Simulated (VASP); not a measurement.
# TaO2 (P4_2/mnm) in VASP: single point with PBEsol

Aim: the single point of TaO2 with PBEsol.

Program: VASP 6.6.1. These are calculated values, not measurements. Logs are shortened: lines on timing, memory, paths and dates and some standing lists are left out, and cuts for length are marked.

## (1) The cell of the first run

It takes space group P4_2/mnm (No. 136, tetragonal). Conventional cell: a = 4.950 Å, b = 4.950 Å, c = 2.850 Å, α = 90.00°, β = 90.00°, γ = 90.00°. Within 2.7 Å of Ta (site symmetry mmm) lie 6 O at 2.01 to 2.06 Å. O (site symmetry m2m) has 3 Ta at 2.01 to 2.06 Å within 2.7 Å.

## (2) Single point, PBEsol

Contents of INCAR:

```
SYSTEM = TaO2
ALGO = Normal ; EDIFF = 1E-6
ENCUT = 600 ; GGA = PS
GGA_COMPAT = .False. ; ISIF = 2
ISMEAR = 0 ; LASPH = .True.
LCHARG = .False. ; LREAL = .False.
LWAVE = .False. ; NBANDS = 34
NELM = 120 ; PREC = Accurate
SIGMA = 0.15
```

Contents of KPOINTS:

```
k-points
0
Gamma
  10 10 16
  0 0 0
```

Contents of POSCAR:

```
TaO2
1.0
    4.9499332876      0.0000000000      0.0000000000
    0.0000000000      4.9499332876      0.0000000000
    0.0000000000      0.0000000000      2.8498735617
Ta O
2 4
Direct
    0.0000000000      0.0000000000      0.5000000000
    0.5000000000      0.5000000000      0.0000000000
    0.7134820449      0.2865179551      0.5000000000
    0.2865179551      0.7134820449      0.5000000000
    0.2134820449      0.2134820449      0.0000000000
    0.7865179551      0.7865179551      0.0000000000
```

Potentials or basis: VASP PAW PBE potentials, release 64 (Ta_sv_GW, O).

Started as:

```bash
cat potpaw_PBE.64/Ta_sv_GW/POTCAR potpaw_PBE.64/O/POTCAR > POTCAR
mpirun -np 1 vasp_std > vasp.out
```

OUTCAR:

```text
SYSTEM = TaO2
   EDIFF = 1E-6
   ENCUT = 600
   GGA = PS
   ISIF = 2
   ISMEAR = 0
   LASPH = .True.
   LREAL = .False.
   NELM = 120
   PREC = Accurate

 ion  position               nearest neighbor table
   1  0.000  0.000  0.500-   3 2.01   4 2.01   5 2.06   6 2.06   5 2.06   6 2.06
   2  0.500  0.500  0.000-   5 2.01   6 2.01   3 2.06   4 2.06   3 2.06   4 2.06
   3  0.713  0.287  0.500-   1 2.01   2 2.06   2 2.06
   4  0.287  0.713  0.500-   1 2.01   2 2.06   2 2.06
   5  0.213  0.213  0.000-   2 2.01   1 2.06   1 2.06
   6  0.787  0.787  0.000-   2 2.01   1 2.06   1 2.06

  LATTYP: Found a simple tetragonal cell.
 ALAT       =     4.9499332876
 C/A-ratio  =     0.5757397921

  Lattice vectors:

 A1 = (   4.9499332876,   0.0000000000,   0.0000000000)
 A2 = (   0.0000000000,   4.9499332876,   0.0000000000)
 A3 = (   0.0000000000,   0.0000000000,   2.8498735617)

Analysis of symmetry for initial positions (statically):
=====================================================================
 Subroutine PRICEL returns:
 Original cell was already a primitive cell.

 Routine SETGRP: Setting up the symmetry group for a
 simple tetragonal supercell.

 Subroutine GETGRP returns: Found 16 space group operations
 (whereof  8 operations were pure point group operations)
 out of a pool of 16 trial point group operations.

The static configuration has the point symmetry D_2h.
 The point group associated with its full space group is D_4h.

Analysis of symmetry for dynamics (positions and initial velocities):
=====================================================================
 Subroutine PRICEL returns:
 Original cell was already a primitive cell.

 Routine SETGRP: Setting up the symmetry group for a
 simple tetragonal supercell.

 Subroutine GETGRP returns: Found 16 space group operations
 (whereof  8 operations were pure point group operations)
 out of a pool of 16 trial point group operations.

The dynamic configuration has the point symmetry D_2h.
 The point group associated with its full space group is D_4h.

 Subroutine INISYM returns: Found 16 space group operations
 (whereof  8 operations are pure point group operations),
 and found     1 'primitive' translations

----------------------------------------------------------------------------------------

                                     Primitive cell

  volume of cell :      69.8271

  direct lattice vectors                    reciprocal lattice vectors
     4.949933288  0.000000000  0.000000000     0.202022925  0.000000000  0.000000000
     0.000000000  4.949933288  0.000000000     0.000000000  0.202022925  0.000000000
     0.000000000  0.000000000  2.849873562     0.000000000  0.000000000  0.350892760

  length of vectors
     4.949933288  4.949933288  2.849873562     0.202022925  0.202022925  0.350892760

  position of ions in fractional coordinates (direct lattice)
     0.000000000  0.000000000  0.500000000
     0.500000000  0.500000000  0.000000000
     0.713482045  0.286517955  0.500000000
     0.286517955  0.713482045  0.500000000
     0.213482045  0.213482045  0.000000000
     0.786517955  0.786517955  0.000000000

  ion indices of the primitive-cell ions
   primitive index   ion index
                 1           1
                 2           2
                 3           3
                 4           4
                 5           5
                 6           6

----------------------------------------------------------------------------------------

 KPOINTS: k-points

Automatic generation of k-mesh.
 Grid dimensions read from file:
 generate k-points for:   10   10   16

 Generating k-lattice:

  Cartesian coordinates                     Fractional coordinates (reciprocal lattice)
     0.020202292  0.000000000  0.000000000     0.100000000  0.000000000  0.000000000
     0.000000000  0.020202292  0.000000000     0.000000000  0.100000000  0.000000000
     0.000000000  0.000000000  0.021930798     0.000000000  0.000000000  0.062500000

  Length of vectors
     0.020202292  0.020202292  0.021930798

  Shift w.r.t. Gamma in fractional coordinates (k-lattice)
     0.000000000  0.000000000  0.000000000

 Subroutine IBZKPT returns following result:
 ===========================================

 Found    189 irreducible k-points:

 Following reciprocal coordinates:
            Coordinates               Weight
  0.000000  0.000000  0.000000      1.000000
  0.100000  0.000000  0.000000      4.000000
  0.200000  0.000000  0.000000      4.000000
  0.300000  0.000000  0.000000      4.000000
  0.400000  0.000000  0.000000      4.000000
  0.500000  0.000000  0.000000      2.000000
[... 16 lines left out ...]
  0.100000  0.000000  0.062500      8.000000
  0.200000  0.000000  0.062500      8.000000
 [... further k-points ...]
   k-points           NKPTS =    189   k-points in BZ     NKDIM =    189   number of bands    NBANDS=     34
   number of dos      NEDOS =    301   number of ions     NIONS =      6
   total plane-waves  NPLWV =  38400
   dimension x,y,z NGX =    40 NGY =   40 NGZ =   24
   dimension x,y,z NGXF=    80 NGYF=   80 NGZF=   48
   ions per type =               2   4
   NGX,Y,Z   is equivalent  to a cutoff of  13.43, 13.43, 14.00 a.u.
   NGXF,Y,Z  is equivalent  to a cutoff of  26.87, 26.87, 28.00 a.u.
 SYSTEM =  TaO2
   PREC   = accura    normal or accurate (medium, high low for compatibility)
   ISTART =      0    job   : 0-new  1-cont  2-samecut
   ICHARG =      2    charge: 1-file 2-atom 10-const
   ISPIN  =      1    spin polarized calculation?
   LNONCOLLINEAR =      F non collinear calculations
   LSORBIT =      F    spin-orbit coupling
   LASPH  =      T    aspherical Exc in radial PAW
   ENCUT  =  600.0 eV  44.10 Ry    6.64 a.u.   9.89  9.89  5.69*2*pi/ulx,y,z
   NELM   =    120;   NELMIN=  2; NELMDL= -5     # of ELM steps
   EDIFF  = 0.1E-05   stopping-criterion for ELM
   LREAL  =      F    real-space projection
   EDIFFG = 0.1E-04   stopping-criterion for IOM
   NSW    =      0    number of steps for IOM
   IBRION =     -1    ionic relax: 0-MD 1-quasi-New 2-CG
   NFREE  =      0    steps in history (QN), initial steepest desc. (CG)
   ISIF   =      2    stress and relaxation
   ISYM   =      2    0-nonsym 1-usesym 2-fastsym
   POTIM  = 0.5000    time-step for ionic-motion
   TEBEG  =    0.0;   TEEND  =   0.0 temperature during run
   PSTRESS=    0.0 pullay stress
   NELECT =      50.0000    total number of electrons
   NUPDOWN=      -1.0000    fix difference up-down
   EMIN   =  10.00;   EMAX   =-10.00  energy-range for DOS
   EFERMI =   0.00;   METHOD = LEGACY
   ISMEAR =     0;   SIGMA  =   0.15  broadening in eV -4-tet -1-fermi 0-gaus
   EFERMI_NEDOS =   21; number of points for ismear=-14 and -15
   IALGO  =     38    algorithm
   IMIX   =      4    mixing-type and parameters
     AMIX     =   0.40;   BMIX     =  1.00
     AMIX_MAG =   1.60;   BMIX_MAG =  1.00
  volume/ion in A,a.u.               =      11.64        78.54
  Fermi-wavevector in a.u.,A,eV,Ry     =   1.464615  2.767721 29.185808  2.145096
  Thomas-Fermi vector in A             =   2.580570
   LORBIT       =      0    0 simple, 1 ext, 2 COOP (PROOUT), +10 PAW based schemes
   GGA     = PS    functional components
   LHFCALC =     F    Hartree Fock is set to
   AEXX    =    0.0000 exact exchange contribution
   IVDW    =     0    specifies the selected vdW correction
   LEPSILON=     F    determine dielectric tensor
   LRPA    =     F    only Hartree local field effects (RPA)
 non-spin polarized calculation
 Gauss-broadening in eV      SIGMA  =   0.15
  energy-cutoff  :      600.00
  volume of cell :       69.83
 maximum number of plane-waves:      2368
 NGX is ok and might be reduce to    40
   NGX = 19   NGY = 19   NGZ = 11

 number of electron      49.9999991 magnetization

 Free energy of the ion-electron system (eV)
  ---------------------------------------------------
  ext. energy  EPLUGINS =         0.00000000
  ---------------------------------------------------
  free energy    TOTEN  =       -66.90269441 eV

  energy without entropy =      -66.87831411  energy(sigma->0) =      -66.89050426

 E-fermi :   8.2129     XC(G=0): -11.9523

 val. band max:        8.2024573828   @ k =   0.1000   0.1000   0.1875
 cond. band min:       8.2132376726   @ k =   0.3000   0.3000   0.3750
 fundamental gap:      0.0107802898
 Fermi energy:         8.2129202274

 k-point     1 :       0.0000    0.0000    0.0000
  band No.  band energies     occupation
      1     -61.4371      2.00000
      2     -61.4315      2.00000
      3     -28.1957      2.00000
      4     -28.1957      2.00000
      5     -27.8990      2.00000
      6     -27.8990      2.00000
[... 26 lines left out ...]
     33      14.5448      0.00000
     34      14.5448      0.00000

 k-point     2 :       0.1000    0.0000    0.0000
  band No.  band energies     occupation
      1     -61.4370      2.00000
      2     -61.4315      2.00000
      3     -28.1929      2.00000
      4     -28.1927      2.00000
      5     -27.9024      2.00000
      6     -27.9022      2.00000
[... 26 lines left out ...]
     33      14.4734      0.00000
     34      14.4837      0.00000

 k-point     3 :       0.2000    0.0000    0.0000
  band No.  band energies     occupation
      1     -61.4366      2.00000
      2     -61.4319      2.00000
      3     -28.1852      2.00000
      4     -28.1847      2.00000
      5     -27.9117      2.00000
      6     -27.9111      2.00000
[... 26 lines left out ...]
     33      14.2813      0.00000
     34      14.3147      0.00000
[... 704 lines left out ...]
 k-point    23 :       0.1000    0.0000    0.0625
  band No.  band energies     occupation
      1     -61.4348      2.00000
      2     -61.4294      2.00000
      3     -28.1878      2.00000
      4     -28.1877      2.00000
      5     -27.8962      2.00000
      6     -27.8960      2.00000
[... 26 lines left out ...]
     33      14.4245      0.00000
     34      14.4270      0.00000

 k-point    24 :       0.2000    0.0000    0.0625
  band No.  band energies     occupation
      1     -61.4345      2.00000
      2     -61.4299      2.00000
      3     -28.1806      2.00000
      4     -28.1800      2.00000
      5     -27.9052      2.00000
      6     -27.9045      2.00000
[... 26 lines left out ...]
     33      14.2270      0.00000
     34      14.2279      0.00000

 [... further k-points ...]

------------------------ aborting loop because EDIFF is reached ----------------------------------------

  FORCE on cell =-STRESS in cart. coord.  units (eV):
  Direction    XX          YY          ZZ          XY          YZ          ZX
  --------------------------------------------------------------------------------------
  -------------------------------------------------------------------------------------
  Total        0.0543343      0.0543343      0.1298048      0.0000000      0.0000000      0.0000000
  in kB        1.2466964      1.2466964      2.9783582      0.0000000      0.0000000      0.0000000
  external PRESSURE =       1.8239170 kB  Pullay stress =       0.0000000 kB

 VOLUME and BASIS-vectors are now :
 -----------------------------------------------------------------------------
  energy-cutoff  :      600.00
  volume of cell :       69.83
      direct lattice vectors                 reciprocal lattice vectors
     4.949933288  0.000000000  0.000000000     0.202022925  0.000000000  0.000000000
     0.000000000  4.949933288  0.000000000     0.000000000  0.202022925  0.000000000
     0.000000000  0.000000000  2.849873562     0.000000000  0.000000000  0.350892760

 POSITION                                       TOTAL-FORCE (eV/Angst)
 -----------------------------------------------------------------------------------
      0.00000      0.00000      1.42494         0.000000      0.000000     -0.000000
      2.47497      2.47497      0.00000         0.000000      0.000000     -0.000000
      3.53169      1.41824      1.42494        -0.002798      0.002798     -0.000000
      1.41824      3.53169      1.42494         0.002798     -0.002798     -0.000000
      1.05672      1.05672      0.00000        -0.002798     -0.002798      0.000000
      3.89321      3.89321      0.00000         0.002798      0.002798     -0.000000
 -----------------------------------------------------------------------------------
    total drift:                               -0.000000      0.000000     -0.000000

  FREE ENERGIE OF THE ION-ELECTRON SYSTEM (eV)
  ---------------------------------------------------
  free  energy   TOTEN  =       -66.9026944078 eV

  energy  without entropy=      -66.8783141078  energy(sigma->0) =      -66.89050426
```

Wall time 3.4 min (1 thread of Intel Xeon 6975P-C (Granite Rapids), shared host); peak memory 0.54 GiB.

What came out:

```yaml
Free_energy: -66.9027 eV
Pressure: 0.2 GPa
Largest_force: 0.004 eV/Å
Band_gap_on_the_k_mesh: zero (bands 25 and 26 overlap by 2.77 eV)
```

Forces on the atoms (eV/Å):
```
Ta   0.000  0.000  0.000
Ta   0.000  0.000  0.000
O   -0.003  0.003  0.000
O    0.003 -0.003  0.000
O   -0.003 -0.003  0.000
O    0.003  0.003  0.000
```

Levels at points of the mesh, in eV from the Fermi level:
```
           k point  band 21  band 22  band 23  band 24  band 25  band 26  band 27  band 28  band 29  band 30
(0.00, 0.00, 0.00)    -4.04    -4.04    -3.75    -3.25    -1.78    -1.38     0.45     1.76     1.76     2.87
(0.50, 0.00, 0.00)    -4.48    -4.48    -3.99    -3.99    -0.78    -0.78     2.29     2.29     2.56     2.56
(0.50, 0.50, 0.00)    -4.76    -4.76    -4.09    -4.09    -1.62    -1.62     1.81     1.81     2.71     2.71
(0.00, 0.00, 0.50)    -5.54    -5.54    -4.51    -4.51     1.15     1.15     1.58     1.58     4.30     4.30
(0.50, 0.00, 0.50)    -5.11    -5.11    -4.34    -4.34    -0.57    -0.57     2.21     2.21     4.31     4.31
(0.50, 0.50, 0.50)    -4.71    -4.71    -3.93    -3.93     0.67     0.67     1.07     1.07     4.32     4.32
```

Caveat: the PAW data sets were made with another functional, which shifts forces and pressure a little; spin-orbit coupling is left out, which moves the levels of the heavy elements.
